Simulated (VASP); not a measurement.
# YIr2 (Fd-3m) in VASP: relaxation of cell and atoms with r2SCAN

Aim: the relaxation of cell and atoms of YIr2 with r2SCAN.

All numbers are computed with VASP 6.6.1; they aren't measurements. Logs are shortened: lines on timing, memory, paths and dates and some standing lists are left out, and cuts for length are marked.

## 1. The cell of the first run

It takes space group Fd-3m (No. 227, cubic). The conventional cell has a = 7.450 Å, b = 7.450 Å, c = 7.450 Å, α = 90.00°, β = 90.00°, γ = 90.00°. Y (site symmetry -43m) has 12 Ir at 3.09 Å and 4 Y at 3.23 Å within 4.1 Å. Within 3.5 Å of Ir (site symmetry -3m) lie 6 Ir at 2.63 Å and 6 Y at 3.09 Å.

## 2. Relaxation of cell and atoms, r2SCAN, target pressure 8 GPa, at which the enthalpy is minimised

The input, POSCAR:

```
YIr2
1.0
    0.0000000000      3.7251511555      3.7251511555
    3.7251511555      0.0000000000      3.7251511555
    3.7251511555      3.7251511555      0.0000000000
Y Ir
2 4
Direct
    0.5000000000      0.5000000000      0.5000000000
    0.7500000000      0.7500000000      0.7500000000
    0.1250000000      0.1250000000      0.1250000000
    0.6250000000      0.1250000000      0.1250000000
    0.1250000000      0.1250000000      0.6250000000
    0.1250000000      0.6250000000      0.1250000000
```

The input, INCAR.step1:

```
PREC = Accurate ; ENCUT = 600
ISMEAR = 0 ; SIGMA = 0.1
LREAL = False ; LASPH = True
NELM = 60 ; GGA = PE
ALGO = Normal ; EDIFF = 1E-4
LWAVE = True ; LCHARG = False
```

The input, INCAR.step2:

```
PREC = Accurate ; ENCUT = 600
EDIFF = 1E-7 ; ISMEAR = 0
SIGMA = 0.1 ; LREAL = False
LASPH = True ; NELM = 60
ALGO = Normal ; ISIF = 3
LWAVE = False ; LCHARG = False
METAGGA = R2SCAN ; LMIXTAU = True
IBRION = 2 ; NSW = 70
EDIFFG = -0.008 ; PSTRESS = 80.0
ISTART = 1
```

The input, KPOINTS:

```
Automatic mesh
0
Gamma
  8 8 8
```

Potentials or basis: VASP PAW PBE potentials, release 64 (Y_sv, Ir).

Command:

```console
$ cat potpaw_PBE.64/Y_sv/POTCAR potpaw_PBE.64/Ir/POTCAR > POTCAR
$ cp INCAR.step1 INCAR
$ mpirun -np 1 vasp_std > vasp.out
$ cp INCAR.step2 INCAR
$ mpirun -np 1 vasp_std > vasp.out
```

OUTCAR:

```text
PREC = Accurate
   ENCUT = 600
   EDIFF = 1E-7
   ISMEAR = 0
   LREAL = False
   LASPH = True
   NELM = 60
   ISIF = 3
   METAGGA = R2SCAN
   IBRION = 2
   NSW = 70
   EDIFFG = -0.008
   PSTRESS = 80.0
   ISTART = 1

 ion  position               nearest neighbor table
   1  0.500  0.500  0.500-   3 3.09   3 3.09   4 3.09   5 3.09   6 3.09   5 3.09   3 3.09   4 3.09
                             6 3.09   6 3.09   5 3.09   4 3.09   2 3.23   2 3.23   2 3.23   2 3.23
   2  0.750  0.750  0.750-   4 3.09   5 3.09   6 3.09   3 3.09   3 3.09   6 3.09   3 3.09   4 3.09
                             5 3.09   4 3.09   5 3.09   6 3.09   1 3.23   1 3.23   1 3.23   1 3.23
   3  0.125  0.125  0.125-   4 2.63   5 2.63   6 2.63   5 2.63   6 2.63   4 2.63   1 3.09   2 3.09
                             1 3.09   2 3.09   1 3.09   2 3.09
   4  0.625  0.125  0.125-   3 2.63   5 2.63   6 2.63   3 2.63   5 2.63   6 2.63   1 3.09   2 3.09
                             2 3.09   1 3.09   2 3.09   1 3.09
   5  0.125  0.125  0.625-   3 2.63   3 2.63   4 2.63   6 2.63   6 2.63   4 2.63   1 3.09   2 3.09
                             1 3.09   2 3.09   1 3.09   2 3.09
   6  0.125  0.625  0.125-   3 2.63   5 2.63   3 2.63   4 2.63   5 2.63   4 2.63   1 3.09   2 3.09
                             1 3.09   2 3.09   1 3.09   2 3.09

  LATTYP: Found a face centered cubic cell.
 ALAT       =     7.4503023110

  Lattice vectors:

 A1 = (   0.0000000000,   3.7251511555,   3.7251511555)
 A2 = (   3.7251511555,   0.0000000000,   3.7251511555)
 A3 = (   3.7251511555,   3.7251511555,   0.0000000000)

Analysis of symmetry for initial positions (statically):
=====================================================================
 Subroutine PRICEL returns:
 Original cell was already a primitive cell.

 Routine SETGRP: Setting up the symmetry group for a
 face centered cubic supercell.

 Subroutine GETGRP returns: Found 48 space group operations
 (whereof 24 operations were pure point group operations)
 out of a pool of 48 trial point group operations.

The static configuration has the point symmetry T_d .
 The point group associated with its full space group is O_h .

Analysis of symmetry for dynamics (positions and initial velocities):
=====================================================================
 Subroutine PRICEL returns:
 Original cell was already a primitive cell.

 Routine SETGRP: Setting up the symmetry group for a
 face centered cubic supercell.

 Subroutine GETGRP returns: Found 48 space group operations
 (whereof 24 operations were pure point group operations)
 out of a pool of 48 trial point group operations.

The dynamic configuration has the point symmetry T_d .
 The point group associated with its full space group is O_h .

 Subroutine INISYM returns: Found 48 space group operations
 (whereof 24 operations are pure point group operations),
 and found     1 'primitive' translations

----------------------------------------------------------------------------------------

                                     Primitive cell

  volume of cell :     103.3860

  direct lattice vectors                    reciprocal lattice vectors
     0.000000000  3.725151155  3.725151155    -0.134222741  0.134222741  0.134222741
     3.725151155  0.000000000  3.725151155     0.134222741 -0.134222741  0.134222741
     3.725151155  3.725151155  0.000000000     0.134222741  0.134222741 -0.134222741

  length of vectors
     5.268159286  5.268159286  5.268159286     0.232480608  0.232480608  0.232480608

  position of ions in fractional coordinates (direct lattice)
     0.500000000  0.500000000  0.500000000
     0.750000000  0.750000000  0.750000000
     0.125000000  0.125000000  0.125000000
     0.625000000  0.125000000  0.125000000
     0.125000000  0.125000000  0.625000000
     0.125000000  0.625000000  0.125000000

  ion indices of the primitive-cell ions
   primitive index   ion index
                 1           1
                 2           2
                 3           3
                 4           4
                 5           5
                 6           6

----------------------------------------------------------------------------------------

 KPOINTS: Automatic mesh

Automatic generation of k-mesh.
 Grid dimensions read from file:
 generate k-points for:    8    8    8

 Generating k-lattice:

  Cartesian coordinates                     Fractional coordinates (reciprocal lattice)
    -0.016777843  0.016777843  0.016777843     0.125000000  0.000000000  0.000000000
     0.016777843 -0.016777843  0.016777843     0.000000000  0.125000000  0.000000000
     0.016777843  0.016777843 -0.016777843     0.000000000  0.000000000  0.125000000

  Length of vectors
     0.029060076  0.029060076  0.029060076

  Shift w.r.t. Gamma in fractional coordinates (k-lattice)
     0.000000000  0.000000000  0.000000000

 Subroutine IBZKPT returns following result:
 ===========================================

 Found     29 irreducible k-points:

 Following reciprocal coordinates:
            Coordinates               Weight
  0.000000  0.000000  0.000000      1.000000
  0.125000  0.000000  0.000000      8.000000
  0.250000  0.000000  0.000000      8.000000
  0.375000  0.000000  0.000000      8.000000
  0.500000  0.000000  0.000000      4.000000
  0.125000  0.125000  0.000000      6.000000
[... 16 lines left out ...]
  0.500000  0.250000  0.125000     48.000000
 -0.375000  0.250000  0.125000     24.000000
 [... further k-points ...]
   k-points           NKPTS =     29   k-points in BZ     NKDIM =     29   number of bands    NBANDS=     34
   number of dos      NEDOS =    301   number of ions     NIONS =      6
   total plane-waves  NPLWV =  74088
   dimension x,y,z NGX =    42 NGY =   42 NGZ =   42
   dimension x,y,z NGXF=    84 NGYF=   84 NGZF=   84
   ions per type =               2   4
   NGX,Y,Z   is equivalent  to a cutoff of  13.25, 13.25, 13.25 a.u.
   NGXF,Y,Z  is equivalent  to a cutoff of  26.51, 26.51, 26.51 a.u.
 SYSTEM =  unknown system
   PREC   = accura    normal or accurate (medium, high low for compatibility)
   ISTART =      1    job   : 0-new  1-cont  2-samecut
   ICHARG =      0    charge: 1-file 2-atom 10-const
   ISPIN  =      1    spin polarized calculation?
   LNONCOLLINEAR =      F non collinear calculations
   LSORBIT =      F    spin-orbit coupling
   LASPH  =      T    aspherical Exc in radial PAW
   ENCUT  =  600.0 eV  44.10 Ry    6.64 a.u.  10.52 10.52 10.52*2*pi/ulx,y,z
   NELM   =     60;   NELMIN=  2; NELMDL=  0     # of ELM steps
   EDIFF  = 0.1E-06   stopping-criterion for ELM
   LREAL  =      F    real-space projection
   EDIFFG = -.8E-02   stopping-criterion for IOM
   NSW    =     70    number of steps for IOM
   IBRION =      2    ionic relax: 0-MD 1-quasi-New 2-CG
   NFREE  =      1    steps in history (QN), initial steepest desc. (CG)
   ISIF   =      3    stress and relaxation
   ISYM   =      2    0-nonsym 1-usesym 2-fastsym
   POTIM  = 0.5000    time-step for ionic-motion
   TEBEG  =    0.0;   TEEND  =   0.0 temperature during run
   PSTRESS=   80.0 pullay stress
   NELECT =      58.0000    total number of electrons
   NUPDOWN=      -1.0000    fix difference up-down
   EMIN   =  10.00;   EMAX   =-10.00  energy-range for DOS
   EFERMI =   0.00;   METHOD = LEGACY
   ISMEAR =     0;   SIGMA  =   0.10  broadening in eV -4-tet -1-fermi 0-gaus
   EFERMI_NEDOS =   21; number of points for ismear=-14 and -15
   IALGO  =     38    algorithm
   IMIX   =      4    mixing-type and parameters
     AMIX     =   0.40;   BMIX     =  1.00
     AMIX_MAG =   1.60;   BMIX_MAG =  1.00
  volume/ion in A,a.u.               =      17.23       116.28
  Fermi-wavevector in a.u.,A,eV,Ry     =   1.350196  2.551501 24.803832  1.823030
  Thomas-Fermi vector in A             =   2.477721
   LORBIT       =      0    0 simple, 1 ext, 2 COOP (PROOUT), +10 PAW based schemes
   METAGGA = R2SCAN    functional components
   LHFCALC =     F    Hartree Fock is set to
   AEXX    =    0.0000 exact exchange contribution
   IVDW    =     0    specifies the selected vdW correction
   LEPSILON=     F    determine dielectric tensor
   LRPA    =     F    only Hartree local field effects (RPA)
 conjugate gradient relaxation of ions
 non-spin polarized calculation
 Gauss-broadening in eV      SIGMA  =   0.10
  energy-cutoff  :      600.00
  volume of cell :      103.39
 maximum number of plane-waves:      3479
   NGX = 21   NGY = 21   NGZ = 21

--------------------------------------- Ionic step        1  -------------------------------------------

 number of electron      57.9999999 magnetization

 Free energy of the ion-electron system (eV)
  ---------------------------------------------------
  ext. energy  EPLUGINS =         0.00000000
  ---------------------------------------------------
  free energy    TOTEN  =      -255.33849161 eV

  energy without entropy =     -255.32597281  energy(sigma->0) =     -255.33223221

------------------------ aborting loop because EDIFF is reached ----------------------------------------

  FORCE on cell =-STRESS in cart. coord.  units (eV):
  Direction    XX          YY          ZZ          XY          YZ          ZX
  --------------------------------------------------------------------------------------
  -------------------------------------------------------------------------------------
  Total        5.9370110      5.9370110      5.9370110      0.0000000      0.0000000      0.0000000
  in kB       92.0061256     92.0061256     92.0061256      0.0000000      0.0000000      0.0000000
  external PRESSURE =      12.0061256 kB  Pullay stress =      80.0000000 kB
[... 69 lines left out ...]
  enthalpy is  TOTEN    =      -250.1623788511 eV   P V=        5.2593476446

--------------------------------------- Ionic step        3  -------------------------------------------

 number of electron      57.9999999 magnetization

 Free energy of the ion-electron system (eV)
  ---------------------------------------------------
  ext. energy  EPLUGINS =         0.00000000
  ---------------------------------------------------
  free energy    TOTEN  =      -255.36450251 eV

  energy without entropy =     -255.35193530  energy(sigma->0) =     -255.35821891

 E-fermi :   7.4708     XC(G=0): -13.5525

 val. band max:        7.4539219822   @ k =   0.0000   0.0000   0.0000
 cond. band min:       7.4928050651   @ k =   0.1250   0.1250   0.0000
 fundamental gap:      0.0388830830
 Fermi energy:         7.4708210506

 k-point     1 :       0.0000    0.0000    0.0000
  band No.  band energies     occupation
      1     -36.3446      2.00000
      2     -36.1869      2.00000
      3     -15.9159      2.00000
      4     -15.9159      2.00000
      5     -15.9159      2.00000
      6     -15.5082      2.00000
[... 877 lines left out ...]
     33       9.5089      0.00000
     34       9.5420      0.00000

 [... further k-points ...]
[... 5 lines left out ...]
  --------------------------------------------------------------------------------------
  -------------------------------------------------------------------------------------
  Total        5.1980400      5.1980400      5.1980400     -0.0000000     -0.0000000      0.0000000
  in kB       80.1777970     80.1777970     80.1777970     -0.0000000     -0.0000000      0.0000000
  external PRESSURE =       0.1777970 kB  Pullay stress =      80.0000000 kB
[... 21 lines left out ...]
  FREE ENERGIE OF THE ION-ELECTRON SYSTEM (eV)
  ---------------------------------------------------
  free  energy   TOTEN  =      -255.3645025119 eV

  energy  without entropy=     -255.3519353030  energy(sigma->0) =     -255.35821891

  enthalpy is  TOTEN    =      -250.1779893253 eV   P V=        5.1865131866

 reached required accuracy - stopping structural energy minimisation
```

Wall time 16 min (1 thread of Intel Xeon 6975P-C (Granite Rapids), shared host); peak memory 0.37 GiB.

Results:

| Item | Value |
| --- | --- |
| Free energy | -255.3645 eV |
| Relaxed volume | 17.31 Å³/atom |
| Relaxed cell | a = 5.276 Å, b = 5.276 Å, c = 5.276 Å, α = 60.00°, β = 60.00°, γ = 60.00° |
| Space group after relaxing (to 0.05 Å) | Fd-3m (No. 227) |
| Energy change on relaxing (the enthalpy is what falls) | -4.3 meV/atom |
| Ionic steps | 3 |
| Pressure after relaxing | 8.0 GPa |
| Band gap on the k mesh | zero (band 29 reaches 7.53 eV, above the bottom of band 30 at 6.92 eV) |

Step by step:
```tsv
step	energy change (eV)	largest force (eV/Å)	pressure (GPa)	volume (Å³)
1	0.0000	0.0000	9.20	103.39
2	-0.0832	0.0000	4.64	105.33
3	-0.0260	0.0000	8.02	103.87
```

Final structure:
```yaml
crystal:
  lattice:
    - [0.00000, 3.73097, 3.73097]
    - [3.73097, 0.00000, 3.73097]
    - [3.73097, 3.73097, 0.00000]
  atoms:
    - { symbol: Y, position: [0.50000, 0.50000, 0.50000] }
    - { symbol: Y, position: [0.75000, 0.75000, 0.75000] }
    - { symbol: Ir, position: [0.12500, 0.12500, 0.12500] }
    - { symbol: Ir, position: [0.62500, 0.12500, 0.12500] }
    - { symbol: Ir, position: [0.12500, 0.12500, 0.62500] }
    - { symbol: Ir, position: [0.12500, 0.62500, 0.12500] }
```

Caveat: the cell is relaxed towards a set pressure, so the enthalpy falls and the energy may rise; the PAW data sets were made with another functional, which shifts forces and pressure a little; spin-orbit coupling is left out, which moves the levels of the heavy elements. Zero-point motion and thermal expansion aren't in these numbers.
